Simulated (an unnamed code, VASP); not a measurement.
# Cross-check of LiBr between VASP and the unnamed code, part 2 of 2

Wanted: the spread between two codes on one cell, functional and k mesh. The cell is taken from a series of runs on this material, whose earlier steps may have relaxed, scaled, displaced or heated it; both programs get it as it stands.

VASP 6.6.1 and the unnamed code.

So far: Set-up; the unnamed code: relaxation of cell and atoms, LDA; VASP: relaxation of cell and atoms, LDA; Comparison.

**5. VASP: zone-centre phonons, LDA**

Level of this step: LDA; plane waves and PAW (Li_sv, Br) (VASP).

Second derivatives magnify differences that forces hide, and they need a tight electronic threshold.

File INCAR:

```
SYSTEM = LiBr
PREC = Accurate
ENCUT = 750
EDIFF = 1E-08
NELM = 120
ISMEAR = 0
SIGMA = 0.01
LREAL = .FALSE.
ALGO = Normal
GGA = CA
NBANDS = 16
LORBIT = 11
LWAVE = .FALSE.
LCHARG = .FALSE.
ISIF = 2
IBRION = 8
LEPSILON = .TRUE.
LASPH = .TRUE.
GGA_COMPAT = .FALSE.
EFERMI = MIDGAP
KPAR = 2
```

File POSCAR:

```
LiBr
1.0
    4.0459088759     -0.0000002821      0.0000000000
   -2.0229541936      3.5038600090      0.0000000000
    0.0000000000      0.0000000000      6.4826249548
Li Br
2 2
Direct
    0.6666666667      0.3333333333      0.8777635908
    0.3333333333      0.6666666667      0.3777635908
    0.6666666667      0.3333333333      0.4972344092
    0.3333333333      0.6666666667      0.9972344092
```

File KPOINTS:

```
Automatic mesh
0
Gamma
6 6 4
0 0 0
```

PAW data sets: Li_sv and Br (LDA family, release 64).

The run is started by

```bash
mpirun -np 2 vasp_std
```

Numbers of over 12 decimals in the logs are rounded to 6 here.

Output:

```text
[... set-up lines as in an earlier step ...]
 entering main loop
       N       E                     dE             d eps       ncg     rms          rms(c)
DAV:   1     0.141247483584E+03    0.14125E+03   -0.10588E+04   672   0.150E+03
DAV:   2     0.185033272467E+01   -0.13940E+03   -0.13426E+03   832   0.276E+02
DAV:   3    -0.142634051248E+02   -0.16114E+02   -0.16056E+02  1240   0.755E+01
DAV:   4    -0.147720242849E+02   -0.50862E+00   -0.50777E+00   968   0.156E+01
[...]
DAV:  12    -0.146242474762E+02   -0.10834E-06   -0.45491E-07   872   0.415E-03    0.183E-03
DAV:  13    -0.146242474950E+02   -0.18802E-07   -0.21443E-07  1112   0.243E-03    0.481E-04
DAV:  14    -0.146242474945E+02    0.51614E-09   -0.75452E-09   704   0.653E-04
   1 F= -.14624247E+02 E0= -.14624247E+02  d E =0.000000E+00
 Linear response reoptimize wavefunctions to high precision
DAV:   1    -0.146242474945E+02   -0.13642E-10   -0.11031E-09   752   0.256E-04
DAV:   2    -0.146242474945E+02   -0.22055E-10   -0.19838E-10   592   0.110E-04
 Linear response G [H, r] |phi>, progress :
  Direction:   1
[...]
RMM:  13    -0.140573113397E+00    0.18054E-08    0.81453E-08  6215   0.205E-05    0.271E-06
 first order change of Fermi-energy  -0.24842E-04
 force on displaced ion       3 direction 1 :  -2.598  -0.000   0.000
 Born effective charge ion    3 direction 1 :  -0.987  -0.000   0.000
 Linear response progress:
  Degree of freedom:   4/  4
       N       E                     dE             d eps       ncg     rms          rms(c)
RMM:   1    -0.160294610083E+00   -0.16029E+00    0.70239E-02  1724   0.184E+00
RMM:   2    -0.160796684015E+00   -0.50207E-03   -0.20177E-03  1649   0.262E-01    0.551E-02
RMM:   3    -0.161171389666E+00   -0.37471E-03   -0.53690E-04  1838   0.109E-01    0.286E-02
RMM:   4    -0.161449210724E+00   -0.27782E-03    0.13135E-04  1853   0.555E-02    0.137E-02
[...]
RMM:  22    -0.161493444896E+00   -0.13456E-07    0.30756E-07  1542   0.597E-06    0.269E-07
RMM:  23    -0.161493455252E+00   -0.10356E-07    0.20894E-07  1481   0.571E-06    0.267E-07
RMM:  24    -0.161493462866E+00   -0.76139E-08    0.12471E-07  1459   0.556E-06    0.251E-07
 first order change of Fermi-energy  -0.27092E+00
 force on displaced ion       3 direction 3 :   0.000  -0.000  -3.209
 Born effective charge ion    3 direction 3 :  -0.000  -0.000  -1.013
 Born effective charges drift removed
 Linear response finished
```

Hardware: 2 MPI ranks of Intel Xeon 6975P-C (Granite Rapids), shared host.

OUTCAR, selected parts (step 5):

```text
  Total       -0.0187325     -0.0187325     -0.0181633     -0.0000000      0.0000000      0.0000000
  in kB       -0.3265820     -0.3265820     -0.3166591     -0.0000000      0.0000000      0.0000000
  external PRESSURE =      -0.3232744 kB  Pullay stress =       0.0000000 kB

 POSITION                                       TOTAL-FORCE (eV/Angst)
 -----------------------------------------------------------------------------------
      2.02295      1.16795      5.69021        -0.000000     -0.000000      0.000103
      0.00000      2.33591      2.44890         0.000000      0.000000      0.000103
      2.02295      1.16795      3.22338        -0.000000     -0.000000     -0.000103
      0.00000      2.33591      6.46470         0.000000      0.000000     -0.000103
 -----------------------------------------------------------------------------------
    total drift:                                0.000000     -0.000000      0.000144

 MACROSCOPIC STATIC DIELECTRIC TENSOR (including local field effects in DFT)
 ------------------------------------------------------
           2.940825     0.000000     0.000000
           0.000000     2.940825     0.000000
          -0.000000     0.000000     2.984504
 ------------------------------------------------------

 MACROSCOPIC STATIC DIELECTRIC TENSOR IONIC CONTRIBUTION
 ------------------------------------------------------
           1.557975     0.000000     0.000000
           0.000000     1.557975     0.000000
           0.000000     0.000000     1.833867
 ------------------------------------------------------

[... 1 part as in an earlier step ...]

[... 1 further part left out ...]
```

**6. The unnamed code: zone-centre phonons, LDA**

The same cell, functional (in two slightly different forms) and mesh now go to the unnamed code, which takes its cutoff from its data sets.

The cell is taken from a series of runs on this material, whose earlier steps may have relaxed, scaled, displaced or heated it; both programs get it as it stands.

File input.yaml:

```yaml
crystal:
  lattice:
    - [4.0459088759, -2.821e-07, 0.0]
    - [-2.0229541936, 3.503860009, 0.0]
    - [0.0, 0.0, 6.4826249548]
  atoms:
    - { symbol: Li, position: [0.6666666667, 0.3333333333, 0.8777635908] }
    - { symbol: Li, position: [0.3333333333, 0.6666666667, 0.3777635908] }
    - { symbol: Br, position: [0.6666666667, 0.3333333333, 0.4972344092] }
    - { symbol: Br, position: [0.3333333333, 0.6666666667, 0.9972344092] }
kpoints:
  mp_grid: { grid: [6, 6, 4] }
hamiltonian:
  xc: lda
scf:
  occupations: { method: fixed }
output:
  eigenvalues: true
phonons:
  method: dfpt
  dielectric: true
  rigid_motions: translations
```

The run is started by

```bash
dft run input.yaml --threads 2 --pin off --max-ram 5120MiB --backend cpu --events-out ev --progress --plain --runs-dir out
```

Output:

```text
[...]
Crystal: 4 atoms, lattice volume = 91.900 Å³
Basis set: ecut = 420 eV, 1785 PW (Γ), exchange–correlation on 60×60×96 points (8 copies of the dense FFT grid, shifted against one another)
Bands: 14, of which v1, the nominal top of the filled ones, is band 10 counted from 1 (9 counted from 0)
Symmetry: 12 space group operations
k-points: 47 of 144 (irreducible under 2 space group operations, time reversal used)
[...]
optical modes at Γ + LO–TO along q̂ = [1.0000, 0.0000, 0.0000]:
      ω (cm⁻¹)  modes    IR ((D/Å)²/amu)
[...]
optical modes at Γ + LO–TO along q̂ = [0.0000, 1.0000, 0.0000]:
      ω (cm⁻¹)  modes    IR ((D/Å)²/amu)
[...]
optical modes at Γ + LO–TO along q̂ = [0.0000, 0.0000, 1.0000]:
      ω (cm⁻¹)  modes    IR ((D/Å)²/amu)
[...]
319.04      2             0.0000
        322.08      2            14.0554
        358.41      1             0.0000
        389.30      1             7.4153
[key lines of the parts left out:]
SCF converged after 8 iterations
Free energy (F): -5797.234173 eV
Fermi energy:    0.613537 eV
```

Wall time 29 s (2 threads of Arm Neoverse V2, shared host); peak memory 0.56 GiB.

**7. Side by side**

What differs besides the data sets and the points named for the pairs above, as far as they apply: VASP's response is taken on the typed mesh, the unnamed code refines its own for the field response alone. Total energies have different zeros and are not compared.

The two programs side by side:

| quantity | unnamed code | VASP | difference |
| --- | --- | --- | --- |
| ε∞ xx | 2.94 | 2.94 | -0.18 % |
| ε∞ yy | 2.94 | 2.94 | -0.18 % |
| ε∞ zz | 2.98 | 2.98 | -0.09 % |
| Born charge of Li1 (mean of the diagonal) (e) | 1.00 | 1.00 | 0.00 |
| Born charge of Br3 (mean of the diagonal) (e) | -1.00 | -1.00 | 0.00 |
| optical mode 1 to 2 (cm⁻¹) | 42.2 | 53.3 | -11.1 |
| optical mode 3 (cm⁻¹) | 115.8 | 115.8 | -0.03 % |
| optical mode 4 (cm⁻¹) | 306.3 | 304.0 | +0.76 % |
| optical mode 5 to 6 (cm⁻¹) | 319.0 | 322.8 | -1.18 % |
| optical mode 7 to 8 (cm⁻¹) | 322.1 | 327.4 | -1.63 % |
| optical mode 9 (cm⁻¹) | 358.4 | 359.5 | -0.30 % |

Modes are paired by rising frequency, not by their patterns, so a pair may set unlike modes beside each other; they are those without the splitting of longitudinal modes.

**8. Outcome**

| Property | Result |
| --- | --- |
| difference in edge c after relaxation, in the typed setting (relaxation of cell and atoms, LDA) | -0.13 % |
| r.m.s. difference of the optical zone-centre modes, each program's sorted by frequency (zone-centre phonons, LDA) | 6.2 cm⁻¹ |
| difference in optical mode 7 to 8 (zone-centre phonons, LDA) | -1.6 % |

**Reading.** The difference in edge c after relaxation, in the typed setting is -0.13 % (relaxation of cell and atoms, LDA), within the 1.2 % picked in this series as the mark of a large difference, as far as the stopping tolerances let one tell. Among the rows given in per cent, the largest difference of the zone-centre phonons, LDA pair is in optical mode 7 to 8, -1.6 %. What causes the difference of the zone-centre phonons, LDA pair stays open here. Such differences can come from data sets, numerical settings and the points named under the comparisons, not from the functional's error against experiment.

[Lines on the potential files, build, host, timing and source positions are cut from VASP's logs without a mark.]

[Logs are printed without paths, hosts, clocks, repeated set-up lines and the standing remarks that a program may print on its own settings, such as how far it seeks lower states.]

[Hosts, paths, dates, database ids (printed as entryN), source tags and the programs' standing remarks are cut or masked in the printed files.]

[VASP runs that did not converge can be left out without a line of their own.]
